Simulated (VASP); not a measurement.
# La2Cu2SeSO2 (P4mm) in VASP: single point with PBEsol

Aim: the single point of La2Cu2SeSO2 with PBEsol.

Program: VASP 6.6.1. These are calculated values, not measurements. Logs are shortened: lines on timing, memory, paths and dates and some standing lists are left out, and cuts for length are marked.

## 1. The cell of the first run

It takes space group P4mm (No. 99, tetragonal). The conventional cell has a = 4.036 Å, b = 4.036 Å, c = 8.713 Å, α = 90.00°, β = 90.00°, γ = 90.00°. La (site symmetry 4mm) has 4 O at 2.38 Å within 3.1 Å. La (site symmetry 4mm) has 4 O at 2.37 Å within 3.1 Å. Within 3.2 Å of Cu (site symmetry 2mm) lie 2 S at 2.42 Å and 2 Se at 2.54 Å and 4 Cu at 2.85 Å. Within 3.4 Å of Se (site symmetry 4mm) lie 4 Cu at 2.54 Å and 4 La at 3.30 Å. Within 3.4 Å of S (site symmetry 4mm) lie 4 Cu at 2.42 Å and 4 La at 3.31 Å. O (site symmetry 2mm) has 4 La at 2.37 to 2.38 Å and 4 O at 2.85 Å within 3.1 Å.

## 2. Single point, PBEsol

Contents of INCAR:

```
ALGO = Normal ; EDIFF = 1E-6
ENCUT = 520 ; GGA = PS
ISIF = 2 ; ISMEAR = 0
LASPH = T ; LCHARG = F
LREAL = F ; LWAVE = F
NBANDS = 44 ; NELM = 60
PREC = Accurate ; SIGMA = 0.01
```

Contents of KPOINTS:

```
k-points
0
Gamma
  5 5 3
```

Contents of POSCAR:

```
La2Cu2SeSO2
1.0
    4.0360140000      0.0000000000      0.0000000000
    0.0000000000      4.0360140000      0.0000000000
    0.0000000000      0.0000000000      8.7132720000
La Cu Se S O
2 2 1 1 2
Direct
    0.5000000000      0.5000000000      0.8588470000
    0.0000000000      0.0000000000      0.1458970000
    0.0000000000      0.5000000000      0.4916260000
    0.5000000000      0.0000000000      0.4916260000
    0.0000000000      0.0000000000      0.6681510000
    0.5000000000      0.5000000000      0.3386670000
    0.0000000000      0.5000000000      0.0025920000
    0.5000000000      0.0000000000      0.0025920000
```

Potentials or basis: VASP PAW PBE potentials, release 64 (La, Cu, Se, S, O).

The run is started by

```bash
> cat potpaw_PBE.64/La/POTCAR potpaw_PBE.64/Cu/POTCAR potpaw_PBE.64/Se/POTCAR potpaw_PBE.64/S/POTCAR potpaw_PBE.64/O/POTCAR > POTCAR
> mpirun -np 1 vasp_std > vasp.out
```

OUTCAR:

```text
EDIFF = 1E-6
   ENCUT = 520
   GGA = PS
   ISIF = 2
   ISMEAR = 0
   LASPH = T
   LREAL = F
   NELM = 60
   PREC = Accurate

 ion  position               nearest neighbor table
   1  0.500  0.500  0.859-   7 2.38   8 2.38   8 2.38   7 2.38
   2  0.000  0.000  0.146-   7 2.37   8 2.37   7 2.37   8 2.37
   3  0.000  0.500  0.492-   6 2.42   6 2.42   5 2.54   5 2.54
   4  0.500  0.000  0.492-   6 2.42   6 2.42   5 2.54   5 2.54
   5  0.000  0.000  0.668-   3 2.54   4 2.54   3 2.54   4 2.54
   6  0.500  0.500  0.339-   3 2.42   4 2.42   4 2.42   3 2.42
   7  0.000  0.500  0.003-   2 2.37   2 2.37   1 2.38   1 2.38
   8  0.500  0.000  0.003-   2 2.37   2 2.37   1 2.38   1 2.38

  LATTYP: Found a simple tetragonal cell.
 ALAT       =     4.0360140000
 C/A-ratio  =     2.1588805192

  Lattice vectors:

 A1 = (   4.0360140000,   0.0000000000,   0.0000000000)
 A2 = (   0.0000000000,   4.0360140000,   0.0000000000)
 A3 = (   0.0000000000,   0.0000000000,   8.7132720000)

Analysis of symmetry for initial positions (statically):
=====================================================================
 Subroutine PRICEL returns:
 Original cell was already a primitive cell.

 Routine SETGRP: Setting up the symmetry group for a
 simple tetragonal supercell.

 Subroutine GETGRP returns: Found  8 space group operations
 (whereof  8 operations were pure point group operations)
 out of a pool of 16 trial point group operations.

The static configuration has the point symmetry C_4v.

Analysis of symmetry for dynamics (positions and initial velocities):
=====================================================================
 Subroutine PRICEL returns:
 Original cell was already a primitive cell.

 Routine SETGRP: Setting up the symmetry group for a
 simple tetragonal supercell.

 Subroutine GETGRP returns: Found  8 space group operations
 (whereof  8 operations were pure point group operations)
 out of a pool of 16 trial point group operations.

The dynamic configuration has the point symmetry C_4v.

 Subroutine INISYM returns: Found  8 space group operations
 (whereof  8 operations are pure point group operations),
 and found     1 'primitive' translations

----------------------------------------------------------------------------------------

                                     Primitive cell

  volume of cell :     141.9341

  direct lattice vectors                    reciprocal lattice vectors
[... 91 lines left out ...]
   NFREE  =      0    steps in history (QN), initial steepest desc. (CG)
   ISIF   =      2    stress and relaxation
   ISYM   =      2    0-nonsym 1-usesym 2-fastsym
   POTIM  = 0.5000    time-step for ionic-motion
   TEBEG  =    0.0;   TEEND  =   0.0 temperature during run
   PSTRESS=    0.0 pullay stress
   NELECT =      68.0000    total number of electrons
   NUPDOWN=      -1.0000    fix difference up-down
   EMIN   =  10.00;   EMAX   =-10.00  energy-range for DOS
   EFERMI =   0.00;   METHOD = LEGACY
   ISMEAR =     0;   SIGMA  =   0.01  broadening in eV -4-tet -1-fermi 0-gaus
   EFERMI_NEDOS =   21; number of points for ismear=-14 and -15
   IALGO  =     38    algorithm
   IMIX   =      4    mixing-type and parameters
     AMIX     =   0.40;   BMIX     =  1.00
     AMIX_MAG =   1.60;   BMIX_MAG =  1.00
  volume/ion in A,a.u.               =      17.74       119.73
  Fermi-wavevector in a.u.,A,eV,Ry     =   1.280999  2.420738 22.326610  1.640960
  Thomas-Fermi vector in A             =   2.413395
   LORBIT       =      0    0 simple, 1 ext, 2 COOP (PROOUT), +10 PAW based schemes
   GGA     = PS    functional components
   LHFCALC =     F    Hartree Fock is set to
   AEXX    =    0.0000 exact exchange contribution
   IVDW    =     0    specifies the selected vdW correction
   LEPSILON=     F    determine dielectric tensor
   LRPA    =     F    only Hartree local field effects (RPA)
 non-spin polarized calculation
 Gauss-broadening in eV      SIGMA  =   0.01
  energy-cutoff  :      520.00
  volume of cell :      141.93
 maximum number of plane-waves:      3857
 NGX is ok and might be reduce to    30
   NGX = 15   NGY = 15   NGZ = 33

 number of electron      67.9999987 magnetization

 Free energy of the ion-electron system (eV)
  ---------------------------------------------------
  ext. energy  EPLUGINS =         0.00000000
  ---------------------------------------------------
  free energy    TOTEN  =       -54.52335710 eV

  energy without entropy =      -54.52335710  energy(sigma->0) =      -54.52335710

 E-fermi :   7.0119     XC(G=0): -10.7919

 val. band max:        6.9676331912   @ k =   0.0000   0.0000   0.0000
 cond. band min:       8.5194478447   @ k =   0.0000   0.0000   0.0000
 fundamental gap:      1.5518146535
 Fermi energy:         7.0119215420

 k-point     1 :       0.0000    0.0000    0.0000
  band No.  band energies     occupation
      1     -24.8867      2.00000
      2     -24.6676      2.00000
      3     -12.0075      2.00000
      4     -10.5740      2.00000
      5      -8.7345      2.00000
      6      -8.7345      2.00000
[... 553 lines left out ...]
     43      10.3087      0.00000
     44      10.3539      0.00000

------------------------ aborting loop because EDIFF is reached ----------------------------------------

  FORCE on cell =-STRESS in cart. coord.  units (eV):
  Direction    XX          YY          ZZ          XY          YZ          ZX
  --------------------------------------------------------------------------------------
  -------------------------------------------------------------------------------------
  Total       -4.2881984     -4.2881984     -3.8953945      0.0000000      0.0000000     -0.0000000
  in kB      -48.4059615    -48.4059615    -43.9719202      0.0000000      0.0000000     -0.0000000
  external PRESSURE =     -46.9279478 kB  Pullay stress =       0.0000000 kB

 VOLUME and BASIS-vectors are now :
 -----------------------------------------------------------------------------
  energy-cutoff  :      520.00
  volume of cell :      141.93
      direct lattice vectors                 reciprocal lattice vectors
     4.036014000  0.000000000  0.000000000     0.247769210  0.000000000  0.000000000
     0.000000000  4.036014000  0.000000000     0.000000000  0.247769210  0.000000000
     0.000000000  0.000000000  8.713272000     0.000000000  0.000000000  0.114767449

 POSITION                                       TOTAL-FORCE (eV/Angst)
 -----------------------------------------------------------------------------------
      2.01801      2.01801      7.48337        -0.000000      0.000000      0.238987
      0.00000      0.00000      1.27124        -0.000000     -0.000000     -0.161216
      0.00000      2.01801      4.28367        -0.000000     -0.000000     -0.116232
      2.01801      0.00000      4.28367         0.000000     -0.000000     -0.116232
      0.00000      0.00000      5.82178        -0.000000     -0.000000     -0.210897
      2.01801      2.01801      2.95090        -0.000000     -0.000000      0.220066
      0.00000      2.01801      0.02258        -0.000000      0.000000      0.072761
      2.01801      0.00000      0.02258        -0.000000     -0.000000      0.072761
 -----------------------------------------------------------------------------------
    total drift:                                0.000000     -0.000000      0.001165

  FREE ENERGIE OF THE ION-ELECTRON SYSTEM (eV)
  ---------------------------------------------------
  free  energy   TOTEN  =       -54.5233570991 eV

  energy  without entropy=      -54.5233570991  energy(sigma->0) =      -54.52335710
```

OSZICAR:

```text
N       E                     dE             d eps       ncg     rms          rms(c)
DAV:   1     0.756050890378E+03    0.75605E+03   -0.26139E+04  1056   0.231E+03
DAV:   2     0.153023541694E+03   -0.60303E+03   -0.56715E+03  1232   0.430E+02
[... 19 lines left out ...]
DAV:  22    -0.545232964726E+02    0.39781E-03   -0.28869E-03  2064   0.447E-01    0.451E-02
DAV:  23    -0.545234104471E+02   -0.11397E-03   -0.13826E-03  2080   0.321E-01    0.564E-02
DAV:  24    -0.545233753478E+02    0.35099E-04   -0.15689E-04  2088   0.102E-01    0.390E-02
DAV:  25    -0.545233703252E+02    0.50226E-05   -0.34750E-05  2096   0.462E-02    0.309E-02
DAV:  26    -0.545233640775E+02    0.62477E-05   -0.11719E-05  2048   0.230E-02    0.234E-02
DAV:  27    -0.545233562963E+02    0.77812E-05   -0.45275E-05  1952   0.412E-02    0.602E-03
DAV:  28    -0.545233570991E+02   -0.80277E-06   -0.66940E-06  1520   0.198E-02
   1 F= -.54523357E+02 E0= -.54523357E+02  d E =-.455921E-12
```

Run time: 2.5 min. Hardware: 1 thread of AMD EPYC 7R13 (Zen 3), shared host; peak memory 0.27 GiB.

Results:

| Property | Result |
| --- | --- |
| Free energy | -54.5234 eV |
| Pressure | -4.7 GPa |
| Largest force | 0.239 eV/Å |
| Band gap on the k mesh | 1.55 eV |

Forces in eV/Å, atoms in the order of the input:
```
La   0.000  0.000  0.239
La   0.000  0.000 -0.161
Cu   0.000  0.000 -0.116
Cu   0.000  0.000 -0.116
Se   0.000  0.000 -0.211
S    0.000  0.000  0.220
O    0.000  0.000  0.073
O    0.000  0.000  0.073
```

Levels at points of the mesh, in eV from the valence-band top:
```csv
k point,band 31,band 32,band 33,band 34,band 35,band 36,band 37,band 38
"(0.00, 0.00, 0.00)",-1.30,-0.45,0.00,0.00,1.55,1.58,2.11,2.26
```

Caveat: the cell stands under tension; the PAW data sets were made with another functional, which shifts forces and pressure a little; spin-orbit coupling is left out, which moves the levels of the heavy elements.
